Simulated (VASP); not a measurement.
# TaRu (P4/mmm) in VASP: further runs

TaRu is run at these levels: PBEsol; tasks: single point.

Everything below comes from runs of VASP 6.6.1. Logs are shortened: lines on timing, memory, paths and dates and some standing lists are left out, and cuts for length are marked.

### 1 The cell of the first run

The structure is tetragonal, space group P4/mmm (No. 123). Conventional cell: a = 2.955 Å, b = 2.955 Å, c = 3.546 Å, α = 90.00°, β = 90.00°, γ = 90.00°. Ta (site symmetry 4/mmm) has 8 Ru at 2.74 Å and 6 Ta at 2.95 to 3.55 Å within 3.6 Å. Ru (site symmetry 4/mmm) has 8 Ta at 2.74 Å and 6 Ru at 2.95 to 3.55 Å within 3.6 Å.

### 2 Single point, PBEsol

File INCAR:

```
PREC = Accurate
ENCUT = 500
EDIFF = 1E-6
ISMEAR = 0
SIGMA = 0.15
LREAL = F
LASPH = T
NELM = 120
ALGO = Normal
ISIF = 2
LWAVE = F
LCHARG = T
GGA = PS
LELF = T
LVHAR = T
NBANDS = 20
GGA_COMPAT = F
```

File KPOINTS:

```
Automatic mesh
0
Gamma
  22 22 22
```

File POSCAR:

```
TaRu
1.0
    2.9546713211      0.0000000000      0.0000000000
    0.0000000000      2.9546713211      0.0000000000
    0.0000000000      0.0000000000      3.5456055853
Ta Ru
1 1
Direct
    0.5000000000      0.5000000000      0.5000000000
    0.0000000000      0.0000000000      0.0000000000
```

Potentials or basis: VASP PAW PBE potentials, release 64 (Ta_pv, Ru_pv).

Run with:

```bash
cat potpaw_PBE.64/Ta_pv/POTCAR potpaw_PBE.64/Ru_pv/POTCAR > POTCAR
mpirun -np 1 vasp_std > vasp.out
```

OUTCAR:

```text
PREC = Accurate
   ENCUT = 500
   EDIFF = 1E-6
   ISMEAR = 0
   LREAL = F
   LASPH = T
   NELM = 120
   ISIF = 2
   GGA = PS

 ion  position               nearest neighbor table
   1  0.500  0.500  0.500-   2 2.74   2 2.74   2 2.74   2 2.74   2 2.74   2 2.74   2 2.74   2 2.74

   2  0.000  0.000  0.000-   1 2.74   1 2.74   1 2.74   1 2.74   1 2.74   1 2.74   1 2.74   1 2.74

  LATTYP: Found a simple tetragonal cell.
 ALAT       =     2.9546713211
 C/A-ratio  =     1.2000000000

  Lattice vectors:

 A1 = (   2.9546713211,   0.0000000000,   0.0000000000)
 A2 = (   0.0000000000,   2.9546713211,   0.0000000000)
 A3 = (   0.0000000000,   0.0000000000,   3.5456055853)

Analysis of symmetry for initial positions (statically):
=====================================================================
 Subroutine PRICEL returns:
 Original cell was already a primitive cell.

 Routine SETGRP: Setting up the symmetry group for a
 simple tetragonal supercell.

 Subroutine GETGRP returns: Found 16 space group operations
 (whereof 16 operations were pure point group operations)
 out of a pool of 16 trial point group operations.

The static configuration has the point symmetry D_4h.

Analysis of symmetry for dynamics (positions and initial velocities):
=====================================================================
 Subroutine PRICEL returns:
 Original cell was already a primitive cell.

 Routine SETGRP: Setting up the symmetry group for a
 simple tetragonal supercell.

 Subroutine GETGRP returns: Found 16 space group operations
 (whereof 16 operations were pure point group operations)
 out of a pool of 16 trial point group operations.

The dynamic configuration has the point symmetry D_4h.

 Subroutine INISYM returns: Found 16 space group operations
 (whereof 16 operations are pure point group operations),
 and found     1 'primitive' translations

----------------------------------------------------------------------------------------

                                     Primitive cell

  volume of cell :      30.9534

  direct lattice vectors                    reciprocal lattice vectors
     2.954671321  0.000000000  0.000000000     0.338447120  0.000000000  0.000000000
     0.000000000  2.954671321  0.000000000     0.000000000  0.338447120  0.000000000
     0.000000000  0.000000000  3.545605585     0.000000000  0.000000000  0.282039267

  length of vectors
     2.954671321  2.954671321  3.545605585     0.338447120  0.338447120  0.282039267

  position of ions in fractional coordinates (direct lattice)
     0.500000000  0.500000000  0.500000000
     0.000000000  0.000000000  0.000000000

  ion indices of the primitive-cell ions
   primitive index   ion index
                 1           1
                 2           2

----------------------------------------------------------------------------------------

 KPOINTS: Automatic mesh

Automatic generation of k-mesh.
 Grid dimensions read from file:
 generate k-points for:   22   22   22

 Generating k-lattice:

  Cartesian coordinates                     Fractional coordinates (reciprocal lattice)
     0.015383960  0.000000000  0.000000000     0.045454545  0.000000000  0.000000000
     0.000000000  0.015383960  0.000000000     0.000000000  0.045454545  0.000000000
     0.000000000  0.000000000  0.012819967     0.000000000  0.000000000  0.045454545

  Length of vectors
     0.015383960  0.015383960  0.012819967

  Shift w.r.t. Gamma in fractional coordinates (k-lattice)
     0.000000000  0.000000000  0.000000000

 Subroutine IBZKPT returns following result:
 ===========================================

 Found    936 irreducible k-points:

 Following reciprocal coordinates:
            Coordinates               Weight
  0.000000  0.000000  0.000000      1.000000
  0.045455  0.000000  0.000000      4.000000
  0.090909  0.000000  0.000000      4.000000
  0.136364  0.000000  0.000000      4.000000
  0.181818  0.000000  0.000000      4.000000
  0.227273  0.000000  0.000000      4.000000
[... 16 lines left out ...]
  0.500000  0.045455  0.000000      4.000000
  0.090909  0.090909  0.000000      4.000000
 [... further k-points ...]
   k-points           NKPTS =    936   k-points in BZ     NKDIM =    936   number of bands    NBANDS=     20
   number of dos      NEDOS =    301   number of ions     NIONS =      2
   total plane-waves  NPLWV =  16128
   dimension x,y,z NGX =    24 NGY =   24 NGZ =   28
   dimension x,y,z NGXF=    48 NGYF=   48 NGZF=   56
   ions per type =               1   1
   NGX,Y,Z   is equivalent  to a cutoff of  13.50, 13.50, 13.13 a.u.
   NGXF,Y,Z  is equivalent  to a cutoff of  27.01, 27.01, 26.26 a.u.
 SYSTEM =  unknown system
   PREC   = accura    normal or accurate (medium, high low for compatibility)
   ISTART =      0    job   : 0-new  1-cont  2-samecut
   ICHARG =      2    charge: 1-file 2-atom 10-const
   ISPIN  =      1    spin polarized calculation?
   LNONCOLLINEAR =      F non collinear calculations
   LSORBIT =      F    spin-orbit coupling
   LASPH  =      T    aspherical Exc in radial PAW
   ENCUT  =  500.0 eV  36.75 Ry    6.06 a.u.   5.39  5.39  6.46*2*pi/ulx,y,z
   NELM   =    120;   NELMIN=  2; NELMDL= -5     # of ELM steps
   EDIFF  = 0.1E-05   stopping-criterion for ELM
   LREAL  =      F    real-space projection
   EDIFFG = 0.1E-04   stopping-criterion for IOM
   NSW    =      0    number of steps for IOM
   IBRION =     -1    ionic relax: 0-MD 1-quasi-New 2-CG
   NFREE  =      0    steps in history (QN), initial steepest desc. (CG)
   ISIF   =      2    stress and relaxation
   ISYM   =      2    0-nonsym 1-usesym 2-fastsym
   POTIM  = 0.5000    time-step for ionic-motion
   TEBEG  =    0.0;   TEEND  =   0.0 temperature during run
   PSTRESS=    0.0 pullay stress
   NELECT =      25.0000    total number of electrons
   NUPDOWN=      -1.0000    fix difference up-down
   EMIN   =  10.00;   EMAX   =-10.00  energy-range for DOS
   EFERMI =   0.00;   METHOD = LEGACY
   ISMEAR =     0;   SIGMA  =   0.15  broadening in eV -4-tet -1-fermi 0-gaus
   EFERMI_NEDOS =   21; number of points for ismear=-14 and -15
   IALGO  =     38    algorithm
   IMIX   =      4    mixing-type and parameters
     AMIX     =   0.40;   BMIX     =  1.00
     AMIX_MAG =   1.60;   BMIX_MAG =  1.00
  volume/ion in A,a.u.               =      15.48       104.44
  Fermi-wavevector in a.u.,A,eV,Ry     =   1.524586  2.881050 31.624869  2.324362
  Thomas-Fermi vector in A             =   2.632873
   LORBIT       =      0    0 simple, 1 ext, 2 COOP (PROOUT), +10 PAW based schemes
   GGA     = PS    functional components
   LHFCALC =     F    Hartree Fock is set to
   AEXX    =    0.0000 exact exchange contribution
   IVDW    =     0    specifies the selected vdW correction
   LEPSILON=     F    determine dielectric tensor
   LRPA    =     F    only Hartree local field effects (RPA)
 non-spin polarized calculation
 Gauss-broadening in eV      SIGMA  =   0.15
  energy-cutoff  :      500.00
  volume of cell :       30.95
 maximum number of plane-waves:       805
 NGX is ok and might be reduce to    24
   NGX = 11   NGY = 11   NGZ = 13

 number of electron      24.9999998 magnetization

 Free energy of the ion-electron system (eV)
  ---------------------------------------------------
  ext. energy  EPLUGINS =         0.00000000
  ---------------------------------------------------
  free energy    TOTEN  =       -23.25608644 eV

  energy without entropy =      -23.23204895  energy(sigma->0) =      -23.24406769

 E-fermi :   9.1483     XC(G=0): -13.5145

 val. band max:        9.1477314967   @ k =   0.4545   0.4545   0.4091
 cond. band min:       9.1487460178   @ k =   0.0455   0.0455   0.0909
 fundamental gap:      0.0010145210
 Fermi energy:         9.1482552686

 k-point     1 :       0.0000    0.0000    0.0000
  band No.  band energies     occupation
      1     -33.5010      2.00000
      2     -33.3350      2.00000
      3     -33.3350      2.00000
      4     -25.3629      2.00000
      5     -25.1312      2.00000
      6     -25.1312      2.00000
[... 12 lines left out ...]
     19      19.7339      0.00000
     20      19.7339      0.00000

 k-point     2 :       0.0455    0.0000    0.0000
  band No.  band energies     occupation
      1     -33.5002      2.00000
      2     -33.3395      2.00000
      3     -33.3345      2.00000
      4     -25.3626      2.00000
      5     -25.1447      2.00000
      6     -25.1305      2.00000
[... 12 lines left out ...]
     19      19.5279      0.00000
     20      19.9319      0.00000

 k-point     3 :       0.0909    0.0000    0.0000
  band No.  band energies     occupation
      1     -33.4977      2.00000
      2     -33.3526      2.00000
      3     -33.3329      2.00000
      4     -25.3620      2.00000
      5     -25.1839      2.00000
      6     -25.1283      2.00000
[... 12 lines left out ...]
     19      18.9880      0.00000
     20      19.9637      0.00000

 k-point     4 :       0.1364    0.0000    0.0000
  band No.  band energies     occupation
      1     -33.4937      2.00000
      2     -33.3732      2.00000
      3     -33.3304      2.00000
      4     -25.3610      2.00000
      5     -25.2452      2.00000
      6     -25.1250      2.00000
[... 12 lines left out ...]
     19      18.2628      0.00000
     20      19.9640      0.00000

 k-point     5 :       0.1818    0.0000    0.0000
  band No.  band energies     occupation
      1     -33.4887      2.00000
      2     -33.3995      2.00000
      3     -33.3272      2.00000
      4     -25.3597      2.00000
      5     -25.3231      2.00000
      6     -25.1207      2.00000
[... 12 lines left out ...]
     19      18.5732      0.00000
     20      19.9640      0.00000

 k-point     6 :       0.2273    0.0000    0.0000
  band No.  band energies     occupation
      1     -33.4829      2.00000
      2     -33.4294      2.00000
      3     -33.3235      2.00000
      4     -25.4109      2.00000
      5     -25.3582      2.00000
      6     -25.1157      2.00000
[... 12 lines left out ...]
     19      19.6512      0.00000
     20      19.9640      0.00000

 k-point     7 :       0.2727    0.0000    0.0000
  band No.  band energies     occupation
      1     -33.4769      2.00000
      2     -33.4605      2.00000
      3     -33.3197      2.00000
      4     -25.5010      2.00000
      5     -25.3567      2.00000
      6     -25.1106      2.00000
[... 12 lines left out ...]
     19      19.9638      0.00000
     20      20.7389      0.00000
[... 277 lines left out ...]
 k-point    20 :       0.3636    0.0455    0.0000
  band No.  band energies     occupation
      1     -33.5158      2.00000
      2     -33.4654      2.00000
      3     -33.3177      2.00000
      4     -25.6582      2.00000
      5     -25.3527      2.00000
      6     -25.1133      2.00000
[... 12 lines left out ...]
     19      19.9633      0.00000
     20      22.6823      0.00000

 k-point    21 :       0.4091    0.0455    0.0000
  band No.  band energies     occupation
      1     -33.5360      2.00000
      2     -33.4615      2.00000
      3     -33.3153      2.00000
      4     -25.7150      2.00000
      5     -25.3516      2.00000
      6     -25.1098      2.00000
[... 12 lines left out ...]
     19      19.9630      0.00000
     20      22.6803      0.00000

 k-point    22 :       0.4545    0.0455    0.0000
  band No.  band energies     occupation
      1     -33.5487      2.00000
      2     -33.4590      2.00000
      3     -33.3137      2.00000
      4     -25.7508      2.00000
      5     -25.3509      2.00000
      6     -25.1075      2.00000
[... 12 lines left out ...]
     19      19.9626      0.00000
     20      22.6791      0.00000

 k-point    23 :       0.5000    0.0455    0.0000
  band No.  band energies     occupation
      1     -33.5531      2.00000
      2     -33.4581      2.00000
      3     -33.3132      2.00000
      4     -25.7631      2.00000
      5     -25.3507      2.00000
      6     -25.1068      2.00000
[... 12 lines left out ...]
     19      19.9624      0.00000
     20      22.6785      0.00000

 k-point    24 :       0.0909    0.0909    0.0000
  band No.  band energies     occupation
      1     -33.4944      2.00000
      2     -33.3519      2.00000
      3     -33.3493      2.00000
      4     -25.3607      2.00000
      5     -25.1869      2.00000
      6     -25.1740      2.00000
[... 12 lines left out ...]
     19      19.6164      0.00000
     20      19.7612      0.00000

 [... further k-points ...]

------------------------ aborting loop because EDIFF is reached ----------------------------------------

  FORCE on cell =-STRESS in cart. coord.  units (eV):
  Direction    XX          YY          ZZ          XY          YZ          ZX
  --------------------------------------------------------------------------------------
  -------------------------------------------------------------------------------------
  Total        0.8705896      0.8705896     -1.3518086      0.0000000      0.0000000     -0.0000000
  in kB       45.0624973     45.0624973    -69.9708270      0.0000000      0.0000000     -0.0000000
  external PRESSURE =       6.7180559 kB  Pullay stress =       0.0000000 kB

 VOLUME and BASIS-vectors are now :
 -----------------------------------------------------------------------------
  energy-cutoff  :      500.00
  volume of cell :       30.95
      direct lattice vectors                 reciprocal lattice vectors
     2.954671321  0.000000000  0.000000000     0.338447120  0.000000000  0.000000000
     0.000000000  2.954671321  0.000000000     0.000000000  0.338447120  0.000000000
     0.000000000  0.000000000  3.545605585     0.000000000  0.000000000  0.282039267

 POSITION                                       TOTAL-FORCE (eV/Angst)
 -----------------------------------------------------------------------------------
      1.47734      1.47734      1.77280         0.000000      0.000000      0.000000
      0.00000      0.00000      0.00000         0.000000      0.000000      0.000000
 -----------------------------------------------------------------------------------
    total drift:                                0.000000      0.000000     -0.000000

  FREE ENERGIE OF THE ION-ELECTRON SYSTEM (eV)
  ---------------------------------------------------
  free  energy   TOTEN  =       -23.2560864394 eV

  energy  without entropy=      -23.2320489462  energy(sigma->0) =      -23.24406769
```

Wall time 6 min (1 thread of Oxide Virtual Turin-like, shared host); peak memory 0.57 GiB.

What came out:

```
Free energy            : -23.2561 eV
Pressure               : 0.7 GPa
Band gap on the k mesh : zero (an odd number of electrons rules out a gap without spin polarisation)
```

Levels at points of the mesh, in eV from the Fermi level:
```csv
k point,band 10,band 11,band 12,band 13,band 14,band 15
"(0.00, 0.00, 0.00)",-2.10,-2.10,-0.67,0.11,2.21,4.83
"(0.50, 0.00, 0.00)",-2.61,-1.76,-1.52,-0.98,-0.84,0.97
"(0.50, 0.50, 0.00)",-4.71,0.98,1.94,2.20,2.20,4.06
"(0.00, 0.00, 0.50)",-2.54,-1.29,-1.29,-0.34,-0.18,1.55
"(0.50, 0.00, 0.50)",-2.81,-1.21,0.66,0.80,0.89,1.31
"(0.50, 0.50, 0.50)",-3.09,-2.19,-2.19,-0.32,1.00,3.45
```

Caveat: the stress differs along the axes, from -7 to 5 GPa; the PAW data sets were made with another functional, which shifts forces and pressure a little; spin-orbit coupling is left out, which moves the levels of the heavy elements.

(Continued in part 2 of 2.)
